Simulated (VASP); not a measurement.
# YbTl (Pm-3m) in VASP: single point with PBEsol

Aim: the single point of YbTl with PBEsol.

Program: VASP 6.6.1. These are calculated values, not measurements. Logs are shortened: lines on timing, memory, paths and dates and some standing lists are left out, and cuts for length are marked.

### Step 1. Starting point

The structure is cubic, space group Pm-3m (No. 221). Conventional cell: a = 3.826 Å, b = 3.826 Å, c = 3.826 Å, α = 90.00°, β = 90.00°, γ = 90.00°. Around Yb (site symmetry m-3m) lie 8 Tl at 3.31 Å. Tl (site symmetry m-3m) is surrounded by 8 Yb at 3.31 Å.

### Step 2. Single point, PBEsol

The input, INCAR:

```
SYSTEM = YbTl
  PREC = Accurate
  ENCUT = 520
  EDIFF = 1E-6
  ISMEAR = -1
  SIGMA = 0.05
  LREAL = .False.
  LASPH = .True.
  NELM = 100
  ALGO = Normal
  ISIF = 2
  LWAVE = .False.
  LCHARG = .False.
  GGA = PS
  NBANDS = 26
```

The input, KPOINTS:

```
regular mesh
0
Gamma
  10 10 10
  0 0 0
```

The input, POSCAR:

```
YbTl
1.0
    3.8260000000      0.0000000000      0.0000000000
    0.0000000000      3.8260000000      0.0000000000
    0.0000000000      0.0000000000      3.8260000000
Yb Tl
1 1
Direct
    0.5000000000      0.5000000000      0.5000000000
    0.0000000000      0.0000000000      0.0000000000
```

Potentials or basis: VASP PAW PBE potentials, release 64 (Yb, Tl_d).

Command:

```console
$ cat potpaw_PBE.64/Yb/POTCAR potpaw_PBE.64/Tl_d/POTCAR > POTCAR
$ mpirun -np 1 vasp_std > vasp.out
```

OUTCAR:

```text
SYSTEM = YbTl
   PREC = Accurate
   ENCUT = 520
   EDIFF = 1E-6
   ISMEAR = -1
   LREAL = .False.
   LASPH = .True.
   NELM = 100
   ISIF = 2
   GGA = PS

 ion  position               nearest neighbor table
   1  0.500  0.500  0.500-   2 3.31   2 3.31   2 3.31   2 3.31   2 3.31   2 3.31   2 3.31   2 3.31

   2  0.000  0.000  0.000-   1 3.31   1 3.31   1 3.31   1 3.31   1 3.31   1 3.31   1 3.31   1 3.31

  LATTYP: Found a simple cubic cell.
 ALAT       =     3.8260000000

  Lattice vectors:

 A1 = (   3.8260000000,   0.0000000000,   0.0000000000)
 A2 = (   0.0000000000,   3.8260000000,   0.0000000000)
 A3 = (   0.0000000000,   0.0000000000,   3.8260000000)

Analysis of symmetry for initial positions (statically):
=====================================================================
 Subroutine PRICEL returns:
 Original cell was already a primitive cell.

 Routine SETGRP: Setting up the symmetry group for a
 simple cubic supercell.

 Subroutine GETGRP returns: Found 48 space group operations
 (whereof 48 operations were pure point group operations)
 out of a pool of 48 trial point group operations.

The static configuration has the point symmetry O_h .

Analysis of symmetry for dynamics (positions and initial velocities):
=====================================================================
 Subroutine PRICEL returns:
 Original cell was already a primitive cell.

 Routine SETGRP: Setting up the symmetry group for a
 simple cubic supercell.

 Subroutine GETGRP returns: Found 48 space group operations
 (whereof 48 operations were pure point group operations)
 out of a pool of 48 trial point group operations.

The dynamic configuration has the point symmetry O_h .

 Subroutine INISYM returns: Found 48 space group operations
 (whereof 48 operations are pure point group operations),
 and found     1 'primitive' translations

----------------------------------------------------------------------------------------

                                     Primitive cell

  volume of cell :      56.0060

  direct lattice vectors                    reciprocal lattice vectors
     3.826000000  0.000000000  0.000000000     0.261369577  0.000000000  0.000000000
     0.000000000  3.826000000  0.000000000     0.000000000  0.261369577  0.000000000
     0.000000000  0.000000000  3.826000000     0.000000000  0.000000000  0.261369577

  length of vectors
     3.826000000  3.826000000  3.826000000     0.261369577  0.261369577  0.261369577

  position of ions in fractional coordinates (direct lattice)
     0.500000000  0.500000000  0.500000000
     0.000000000  0.000000000  0.000000000

  ion indices of the primitive-cell ions
   primitive index   ion index
                 1           1
                 2           2

----------------------------------------------------------------------------------------

 KPOINTS: regular mesh

Automatic generation of k-mesh.
 Grid dimensions read from file:
 generate k-points for:   10   10   10

 Generating k-lattice:

  Cartesian coordinates                     Fractional coordinates (reciprocal lattice)
     0.026136958  0.000000000  0.000000000     0.100000000  0.000000000  0.000000000
     0.000000000  0.026136958  0.000000000     0.000000000  0.100000000  0.000000000
     0.000000000  0.000000000  0.026136958     0.000000000  0.000000000  0.100000000

  Length of vectors
     0.026136958  0.026136958  0.026136958

  Shift w.r.t. Gamma in fractional coordinates (k-lattice)
     0.000000000  0.000000000  0.000000000

 Subroutine IBZKPT returns following result:
 ===========================================

 Found     56 irreducible k-points:

 Following reciprocal coordinates:
            Coordinates               Weight
  0.000000  0.000000  0.000000      1.000000
  0.100000  0.000000  0.000000      6.000000
  0.200000  0.000000  0.000000      6.000000
  0.300000  0.000000  0.000000      6.000000
  0.400000  0.000000  0.000000      6.000000
  0.500000  0.000000  0.000000      3.000000
[... 16 lines left out ...]
  0.200000  0.100000  0.100000     24.000000
  0.300000  0.100000  0.100000     24.000000
 [... further k-points ...]
   k-points           NKPTS =     56   k-points in BZ     NKDIM =     56   number of bands    NBANDS=     26
   number of dos      NEDOS =    301   number of ions     NIONS =      2
   total plane-waves  NPLWV =  21952
   dimension x,y,z NGX =    28 NGY =   28 NGZ =   28
   dimension x,y,z NGXF=    56 NGYF=   56 NGZF=   56
   ions per type =               1   1
   NGX,Y,Z   is equivalent  to a cutoff of  12.17, 12.17, 12.17 a.u.
   NGXF,Y,Z  is equivalent  to a cutoff of  24.33, 24.33, 24.33 a.u.
 SYSTEM =  YbTl
   PREC   = accura    normal or accurate (medium, high low for compatibility)
   ISTART =      0    job   : 0-new  1-cont  2-samecut
   ICHARG =      2    charge: 1-file 2-atom 10-const
   ISPIN  =      1    spin polarized calculation?
   LNONCOLLINEAR =      F non collinear calculations
   LSORBIT =      F    spin-orbit coupling
   LASPH  =      T    aspherical Exc in radial PAW
   ENCUT  =  520.0 eV  38.22 Ry    6.18 a.u.   7.11  7.11  7.11*2*pi/ulx,y,z
   NELM   =    100;   NELMIN=  2; NELMDL= -5     # of ELM steps
   EDIFF  = 0.1E-05   stopping-criterion for ELM
   LREAL  =      F    real-space projection
   EDIFFG = 0.1E-04   stopping-criterion for IOM
   NSW    =      0    number of steps for IOM
   IBRION =     -1    ionic relax: 0-MD 1-quasi-New 2-CG
   NFREE  =      0    steps in history (QN), initial steepest desc. (CG)
   ISIF   =      2    stress and relaxation
   ISYM   =      2    0-nonsym 1-usesym 2-fastsym
   POTIM  = 0.5000    time-step for ionic-motion
   TEBEG  =    0.0;   TEEND  =   0.0 temperature during run
   PSTRESS=    0.0 pullay stress
   NELECT =      37.0000    total number of electrons
   NUPDOWN=      -1.0000    fix difference up-down
   EMIN   =  10.00;   EMAX   =-10.00  energy-range for DOS
   EFERMI =   0.00;   METHOD = LEGACY
   ISMEAR =    -1;   SIGMA  =   0.05  broadening in eV -4-tet -1-fermi 0-gaus
   EFERMI_NEDOS =   21; number of points for ismear=-14 and -15
   IALGO  =     38    algorithm
   IMIX   =      4    mixing-type and parameters
     AMIX     =   0.40;   BMIX     =  1.00
     AMIX_MAG =   1.60;   BMIX_MAG =  1.00
  volume/ion in A,a.u.               =      28.00       188.97
  Fermi-wavevector in a.u.,A,eV,Ry     =   1.425817  2.694403 27.660018  2.032954
  Thomas-Fermi vector in A             =   2.546161
   LORBIT       =      0    0 simple, 1 ext, 2 COOP (PROOUT), +10 PAW based schemes
   GGA     = PS    functional components
   LHFCALC =     F    Hartree Fock is set to
   AEXX    =    0.0000 exact exchange contribution
   IVDW    =     0    specifies the selected vdW correction
   LEPSILON=     F    determine dielectric tensor
   LRPA    =     F    only Hartree local field effects (RPA)
 non-spin polarized calculation
  energy-cutoff  :      520.00
  volume of cell :       56.01
 maximum number of plane-waves:      1522
   NGX = 15   NGY = 15   NGZ = 15

 number of electron      36.9999971 magnetization

 Free energy of the ion-electron system (eV)
  ---------------------------------------------------
  ext. energy  EPLUGINS =         0.00000000
  ---------------------------------------------------
  free energy    TOTEN  =        -7.49213464 eV

  energy without entropy =       -7.47456031  energy(sigma->0) =       -7.48334747

 E-fermi :   4.5557     XC(G=0): -10.6029

 val. band max:        4.5314846382   @ k =   0.2000   0.2000   0.0000
 cond. band min:       4.5620588275   @ k =   0.2000   0.2000   0.1000
 fundamental gap:      0.0305741893
 Fermi energy:         4.5557430034

 k-point     1 :       0.0000    0.0000    0.0000
  band No.  band energies     occupation
      1     -47.1475      2.00000
      2     -19.4440      2.00000
      3     -19.4440      2.00000
      4     -19.4440      2.00000
      5      -6.9949      2.00000
      6      -6.9949      2.00000
[... 18 lines left out ...]
     25       9.7024      0.00000
     26       9.7024      0.00000

 k-point     2 :       0.1000    0.0000    0.0000
  band No.  band energies     occupation
      1     -47.1472      2.00000
      2     -19.4584      2.00000
      3     -19.4430      2.00000
      4     -19.4430      2.00000
      5      -6.9920      2.00000
      6      -6.9725      2.00000
[... 18 lines left out ...]
     25      10.0511      0.00000
     26      10.1104      0.00000

 k-point     3 :       0.2000    0.0000    0.0000
  band No.  band energies     occupation
      1     -47.1463      2.00000
      2     -19.4959      2.00000
      3     -19.4404      2.00000
      4     -19.4404      2.00000
      5      -6.9843      2.00000
      6      -6.9144      2.00000
[... 18 lines left out ...]
     25      10.8171      0.00000
     26      11.4617      0.00000

 k-point     4 :       0.3000    0.0000    0.0000
  band No.  band energies     occupation
      1     -47.1451      2.00000
      2     -19.5417      2.00000
      3     -19.4372      2.00000
      4     -19.4372      2.00000
      5      -6.9748      2.00000
      6      -6.8439      2.00000
[... 18 lines left out ...]
     25      11.7798      0.00000
     26      12.2974      0.00000
[... 496 lines left out ...]
      1     -47.1465      2.00000
      2     -19.4585      2.00000
      3     -19.4549      2.00000
      4     -19.4549      2.00000
      5      -6.9571      2.00000
      6      -6.9571      2.00000
[... 18 lines left out ...]
     25       9.9960      0.00000
     26      12.1973      0.00000

 k-point    23 :       0.2000    0.1000    0.1000
  band No.  band energies     occupation
      1     -47.1456      2.00000
      2     -19.4931      2.00000
      3     -19.4538      2.00000
      4     -19.4523      2.00000
      5      -6.9505      2.00000
      6      -6.8984      2.00000
[... 18 lines left out ...]
     25      10.8728      0.00000
     26      13.4003      0.00000

 k-point    24 :       0.3000    0.1000    0.1000
  band No.  band energies     occupation
      1     -47.1445      2.00000
      2     -19.5381      2.00000
      3     -19.4497      2.00000
      4     -19.4490      2.00000
      5      -6.9425      2.00000
      6      -6.8435      2.00000
[... 18 lines left out ...]
     25      11.8420      0.00000
     26      13.6013      0.00000

 [... further k-points ...]

------------------------ aborting loop because EDIFF is reached ----------------------------------------

  FORCE on cell =-STRESS in cart. coord.  units (eV):
  Direction    XX          YY          ZZ          XY          YZ          ZX
  --------------------------------------------------------------------------------------
  -------------------------------------------------------------------------------------
  Total       -0.2534319     -0.2534319     -0.2534319      0.0000000     -0.0000000     -0.0000000
  in kB       -7.2499833     -7.2499833     -7.2499833      0.0000000     -0.0000000     -0.0000000
  external PRESSURE =      -7.2499833 kB  Pullay stress =       0.0000000 kB

 VOLUME and BASIS-vectors are now :
 -----------------------------------------------------------------------------
  energy-cutoff  :      520.00
  volume of cell :       56.01
      direct lattice vectors                 reciprocal lattice vectors
     3.826000000  0.000000000  0.000000000     0.261369577  0.000000000  0.000000000
     0.000000000  3.826000000  0.000000000     0.000000000  0.261369577  0.000000000
     0.000000000  0.000000000  3.826000000     0.000000000  0.000000000  0.261369577

 POSITION                                       TOTAL-FORCE (eV/Angst)
 -----------------------------------------------------------------------------------
      1.91300      1.91300      1.91300         0.000000      0.000000      0.000000
      0.00000      0.00000      0.00000         0.000000      0.000000      0.000000
 -----------------------------------------------------------------------------------
    total drift:                                0.000000      0.000000      0.000000

  FREE ENERGIE OF THE ION-ELECTRON SYSTEM (eV)
  ---------------------------------------------------
  free  energy   TOTEN  =        -7.4921346370 eV

  energy  without entropy=       -7.4745603066  energy(sigma->0) =       -7.48334747
```

Wall time 54 s (1 thread of AMD EPYC 9R45 (Zen 5), shared host); peak memory 0.2 GiB.

What came out:

```yaml
Free_energy: -7.4921 eV
Pressure: -0.7 GPa
Band_gap_on_the_k_mesh: none (metal or under the smearing width)
```

Caveat: the PAW data sets were made with another functional, which shifts forces and pressure a little; without U or exact exchange the f levels are misplaced, which can shift volumes.
